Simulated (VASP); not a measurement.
# InBi under strain

How does the pressure of InBi answer to a change of volume? The bands are shown for each cell. All runs use PBEsol. The start is a cell from a database of measured crystal structures.

Program: VASP 6.6.1. Level of theory: PBEsol; plane waves and PAW (In_d, Bi_d). Results are calculated unless marked as measured.

## (1) Starting point

Symmetry: P4/nmm, No. 129, tetragonal system. The conventional cell has a = 5.005 Å, b = 5.005 Å, c = 4.771 Å, α = 90.00°, β = 90.00°, γ = 90.00°. In has 4 Bi at 3.13 Å nearest. Nearest to Bi lie 4 In at 3.13 Å. Farther neighbours are not listed.

## (2) Reference run

A single point writes out density, ELF and potential. PBEsol restores the gradient expansion of exchange and is tuned for the cells of solids.

File INCAR:

```
SYSTEM = InBi
PREC = Accurate
ENCUT = 400
EDIFF = 1E-06
NELM = 100
ISMEAR = -1
SIGMA = 0.05
LREAL = .FALSE.
ALGO = Normal
GGA = PS
NBANDS = 34
LORBIT = 11
LWAVE = .FALSE.
LCHARG = .TRUE.
ISIF = 2
LELF = .TRUE.
LVHAR = .TRUE.
```

File POSCAR:

```
InBi
1.0
    5.0050000000      0.0000000000      0.0000000000
    0.0000000000      5.0050000000      0.0000000000
    0.0000000000      0.0000000000      4.7710000000
In Bi
2 2
Direct
    0.0000000000      0.0000000000      0.0000000000
    0.5000000000      0.5000000000      0.0000000000
    0.0000000000      0.5000000000      0.3930000000
    0.5000000000      0.0000000000      0.6070000000
```

File KPOINTS:

```
Automatic mesh
0
Gamma
6 6 6
0 0 0
```

Potentials, in the order of the species: In_d and Bi_d (PBE family, release 64).

Command:

```sh
mpirun -np 4 vasp_std
```

Output:

```text
[banner, memory and clock lines left out]
running    4 mpi-ranks, on    1 nodes
 distrk:  each k-point on    4 cores,    1 groups
 distr:  one band on    1 cores,    4 groups

 POSCAR found type information on POSCAR InBi
 POSCAR found :  2 types and       4 ions
|                                                                             |
|               ----> ADVICE to this user running VASP <----                  |
|                                                                             |
|     You enforced a specific xc type in the INCAR file but a different       |
|     [... a line on the potential file left out ...]
|     I HOPE YOU KNOW WHAT YOU ARE DOING!                                     |
|                                                                             |

 LDA part: xc-table for (Slater+PW92), standard interpolation
|                                                                             |
|           W    W    AA    RRRRR   N    N  II  N    N   GGGG   !!!           |
|           W    W   A  A   R    R  NN   N  II  NN   N  G    G  !!!           |
|           W    W  A    A  R    R  N N  N  II  N N  N  G       !!!           |
|           W WW W  AAAAAA  RRRRR   N  N N  II  N  N N  G  GGG   !            |
|           WW  WW  A    A  R   R   N   NN  II  N   NN  G    G                |
|           W    W  A    A  R    R  N    N  II  N    N   GGGG   !!!           |
|                                                                             |
|     The number of bands has been changed from the values supplied in        |
|     The orbitals not found in the WAVECAR file will be initialized with     |
|     random numbers, which is usually adequate. For correlated               |
|     calculations, however, you should redo the groundstate calculation.     |
|     I found NBANDS = 34. Now, NBANDS = 36.                                  |
|                                                                             |

 POSCAR, INCAR and KPOINTS ok, starting setup
 FFT: planning ... GRIDC
 FFT: planning ... GRID_SOFT
 FFT: planning ... GRID
 WAVECAR not read
 entering main loop
       N       E                     dE             d eps       ncg     rms          rms(c)
DAV:   1     0.569077782530E+03    0.56908E+03   -0.24322E+04  2880   0.171E+03
DAV:   2     0.489600066584E+02   -0.52012E+03   -0.51197E+03  2888   0.472E+02
DAV:   3    -0.118512596901E+02   -0.60811E+02   -0.59959E+02  3324   0.189E+02
DAV:   4    -0.146084865391E+02   -0.27572E+01   -0.27494E+01  3476   0.431E+01
DAV:   5    -0.147523235197E+02   -0.14384E+00   -0.14382E+00  4492   0.839E+00    0.323E+00
DAV:   6    -0.146687764815E+02    0.83547E-01   -0.17532E-01  3424   0.497E+00    0.166E+00
DAV:   7    -0.146511909763E+02    0.17586E-01   -0.67062E-02  3748   0.256E+00    0.375E-01
DAV:   8    -0.146504554976E+02    0.73548E-03   -0.75880E-03  3916   0.867E-01    0.122E-01
DAV:   9    -0.146504408238E+02    0.14674E-04   -0.47479E-04  4376   0.172E-01    0.355E-02
DAV:  10    -0.146504384806E+02    0.23432E-05   -0.36147E-05  3832   0.573E-02    0.101E-02
DAV:  11    -0.146504377959E+02    0.68467E-06   -0.23754E-06  2376   0.106E-02
   1 F= -.14650438E+02 E0= -.14646052E+02  d E =-.877183E-02
```

Run time: 25 s. Hardware: 4 MPI ranks of AMD EPYC 7R43, shared host; peak memory 0.54 GiB; 95 s of CPU time.

Lines that name or quote the potential files are left out of all logs, and their timing lines are given in words.

Parts of OUTCAR (step 2):

```text
ion  position               nearest neighbor table
   1  0.000  0.000  0.000-   3 3.13   4 3.13   3 3.13   4 3.13   2 3.54   2 3.54   2 3.54   2 3.54
                             4 3.83   4 3.83   3 3.83   3 3.83
   2  0.500  0.500  0.000-   3 3.13   4 3.13   4 3.13   3 3.13   1 3.54   1 3.54   1 3.54   1 3.54
                             4 3.83   4 3.83   3 3.83   3 3.83
   3  0.000  0.500  0.393-   1 3.13   2 3.13   1 3.13   2 3.13   4 3.68   4 3.68   4 3.68   4 3.68
                             2 3.83   1 3.83   2 3.83   1 3.83
   4  0.500  0.000  0.607-   1 3.13   2 3.13   2 3.13   1 3.13   3 3.68   3 3.68   3 3.68   3 3.68
                             1 3.83   2 3.83   1 3.83   2 3.83

  LATTYP: Found a simple tetragonal cell.
 ALAT       =     5.0050000000
 C/A-ratio  =     0.9532467532

 Subroutine GETGRP returns: Found 16 space group operations
 (whereof  8 operations were pure point group operations)

The static configuration has the point symmetry D_2d.
 The point group associated with its full space group is D_4h.

 Found     40 irreducible k-points:

   k-points           NKPTS =     40   k-points in BZ     NKDIM =     40   number of bands    NBANDS=     36

   dimension x,y,z NGX =    36 NGY =   36 NGZ =   32
   dimension x,y,z NGXF=    72 NGYF=   72 NGZF=   64

   ENCUT  =  400.0 eV  29.40 Ry    5.42 a.u.   8.16  8.16  7.78*2*pi/ulx,y,z

   NELECT =      56.0000    total number of electrons

 k-points in reciprocal lattice and weights: Automatic mesh
   0.00000000  0.00000000  0.00000000       0.005
   0.16666667  0.00000000  0.00000000       0.019
   0.33333333  0.00000000  0.00000000       0.019
   0.50000000  0.00000000  0.00000000       0.009
   0.16666667  0.16666667  0.00000000       0.019
   0.33333333  0.16666667  0.00000000       0.037
   0.50000000  0.16666667  0.00000000       0.019
   0.33333333  0.33333333  0.00000000       0.019
   0.50000000  0.33333333  0.00000000       0.019
[...]
0.50000000  0.33333333  0.50000000       0.019
   0.50000000  0.50000000  0.50000000       0.005

 average (electrostatic) potential at core
       1 -94.0692       2 -94.0692       3-103.5506       4-103.5506

 E-fermi :   6.8193

 k-point     1 :       0.0000    0.0000    0.0000
  band No.  band energies     occupation
    ...
     23       2.5280      2.00000
     24       3.4882      2.00000
     25       3.4882      2.00000
     26       4.0232      2.00000
     27       4.9344      2.00000
     28       7.6169      0.00000
     29       7.8430      0.00000
     30       7.8430      0.00000
     31      10.2680      0.00000
     32      10.2680      0.00000
    ...

 k-point     2 :       0.1667    0.0000    0.0000
  band No.  band energies     occupation
    ...
     24       2.5787      2.00000
     25       3.6801      2.00000
     26       4.8627      2.00000
     27       5.6775      2.00000
     28       6.4660      1.99829
     29       7.3104      0.00011
     30       8.8309      0.00000
     31       9.2072      0.00000
     32      10.0496      0.00000
     33      10.4365      0.00000
    ...

 k-point     3 :       0.3333    0.0000    0.0000
  band No.  band energies     occupation
    ...
     24       2.4404      2.00000
     25       4.2398      2.00000
     26       5.0773      2.00000
     27       5.5726      2.00000
     28       6.2168      1.99999
     29       7.6990      0.00000
     30       8.3818      0.00000
     31       8.8833      0.00000
     32       9.8169      0.00000
     33      10.9223      0.00000
    ...

  Total       -1.1978678     -1.1978678     -0.2833845      0.0000000     -0.0000000      0.0000000
  in kB      -16.0583859    -16.0583859     -3.7989982      0.0000000     -0.0000000      0.0000000
  external PRESSURE =     -11.9719233 kB  Pullay stress =       0.0000000 kB

  energy-cutoff  :      400.00
  volume of cell :      119.51
      direct lattice vectors                 reciprocal lattice vectors
     5.005000000  0.000000000  0.000000000     0.199800200  0.000000000  0.000000000
     0.000000000  5.005000000  0.000000000     0.000000000  0.199800200  0.000000000
     0.000000000  0.000000000  4.771000000     0.000000000  0.000000000  0.209599665

 POSITION                                       TOTAL-FORCE (eV/Angst)
 -----------------------------------------------------------------------------------
      0.00000      0.00000      0.00000         0.000000      0.000000      0.000000
      2.50250      2.50250      0.00000         0.000000     -0.000000      0.000000
      0.00000      2.50250      1.87500        -0.000000      0.000000      0.056345
      2.50250      0.00000      2.89600         0.000000      0.000000     -0.056345
 -----------------------------------------------------------------------------------
    total drift:                                0.000000      0.000000      0.000000

  FREE ENERGIE OF THE ION-ELECTRON SYSTEM (eV)
  ---------------------------------------------------
  free  energy   TOTEN  =       -14.6504377959 eV

  energy  without entropy=      -14.6416659645  energy(sigma->0) =      -14.64605188

 total charge
# of ion       s       p       d       tot
------------------------------------------
    1        0.975   0.498   9.855  11.328
    2        0.975   0.498   9.855  11.328
    3        1.529   1.345   9.911  12.785
    4        1.529   1.345   9.911  12.785
--------------------------------------------------
tot          5.008   3.685  39.533  48.226

[... 3 further parts left out ...]
```

The k-mesh is coarse for a metal. The PAW data sets were made with PBE, which is usual practice but a small mismatch for other functionals.

This step gave:

- SCF cycles: 11
- electrons: 56
- bands: 36
- irreducible k-points: 40
- symmetry operations: 16
- free energy (TOTEN): -14.65 eV
- energy at zero smearing: -14.65 eV
- Fermi energy: 6.819 eV
- pressure: -1.197 GPa
- metallic: yes

Force by atom:

```
atom  x (eV/Å)  y (eV/Å)  z (eV/Å)    size
 In1    0.0000    0.0000    0.0000  0.0000
 In2    0.0000    0.0000    0.0000  0.0000
 Bi3    0.0000    0.0000    0.0563  0.0563
 Bi4    0.0000    0.0000   -0.0563  0.0563
```

Valence density in the ac plane at fractional y = 0.000, with atoms of In and Bi within 0.2 Å of it. It is the smooth field of the valence electrons, not physical close to the nuclei.

Ten even steps from '_' (0 e/Å³) to '@' (11 e/Å³), each cell a mean:
```
##==..__________________::**
::..______________________::
____________....____________
__________..--==::__________
__________::**%%==..________
__________::**##==..________
__________..::--..__________
____________________________
____________________________
____________________________
..__________________________
++::____________________..==
@@++..__________________::##
```
Columns run along a (5.0 Å), rows up along c (4.8 Å). Atoms in or near the plane, at fractional coordinates: In at (0.00, 0.00), Bi at (0.50, 0.61).

ELF in the ac plane at fractional y = 0.000, with atoms of In and Bi within 0.2 Å of it. It is the smooth field of the valence electrons, not physical close to the nuclei.

Ten even steps from '0' (0.03) to '9' (0.58), each cell a mean:
```
01545555554530
34556666666553
54567888876545
44567854687654
23468747487632
01368745597521
01258977997410
11147899985211
33224688753223
44321244321234
45431111112355
02543110123441
10444322234520
```
Columns run along a (5.0 Å), rows up along c (4.8 Å). Atoms in or near the plane, at fractional coordinates: In at (0.00, 0.00), Bi at (0.50, 0.61).

Electrostatic potential energy in the ac plane at fractional y = 0.000, with atoms of In and Bi within 0.2 Å of it. With pseudopotentials it is smooth inside the atoms' cores, unlike the true potential.

Ten even steps from '_' (-97 eV) to '@' (4 eV), each cell a mean:
```
__::**@@@@@@@@@@@@@@@@%%==..
==++%%@@@@@@@@@@@@@@@@@@##==
%%%%@@@@@@%%**++##%%@@@@@@%%
@@@@@@@@%%++....--**@@@@@@@@
@@@@@@@@##--______++%%@@@@@@
@@@@@@@@##--____..++%%@@@@@@
@@@@@@@@%%**--::==##@@@@@@@@
@@@@@@@@@@%%####%%@@@@@@@@@@
@@@@@@@@@@@@@@@@@@@@@@@@@@@@
@@@@@@@@@@@@@@@@@@@@@@@@@@@@
**##@@@@@@@@@@@@@@@@@@@@%%**
..--##@@@@@@@@@@@@@@@@%%++::
__..++@@@@@@@@@@@@@@@@##--__
```
Columns run along a (5.0 Å; values clipped at the 3rd and 97th percentile), rows up along c (4.8 Å). Atoms in or near the plane, at fractional coordinates: In at (0.00, 0.00), Bi at (0.50, 0.61).

The pressure is -1.20 GPa and the largest force 0.056 eV/Å, so the cell is not at a minimum at these settings.

[end of part 1 of 5]

[Lines on the potential files, build, host, timing and source positions are cut from VASP's logs without a mark.]

[Logs are printed without paths, hosts, clocks, repeated set-up lines and the standing remarks that a program may print on its own settings, such as how far it seeks lower states.]

[Hosts, paths, dates, database ids (printed as entryN), source tags and the programs' standing remarks are cut or masked in the printed files.]

[A measured line is paired with the nearest computed mode of its activity, which favours agreement.]

[In band tables of VASP the shares of atoms and orbitals are scaled to a sum of 1 inside the atoms' spheres.]
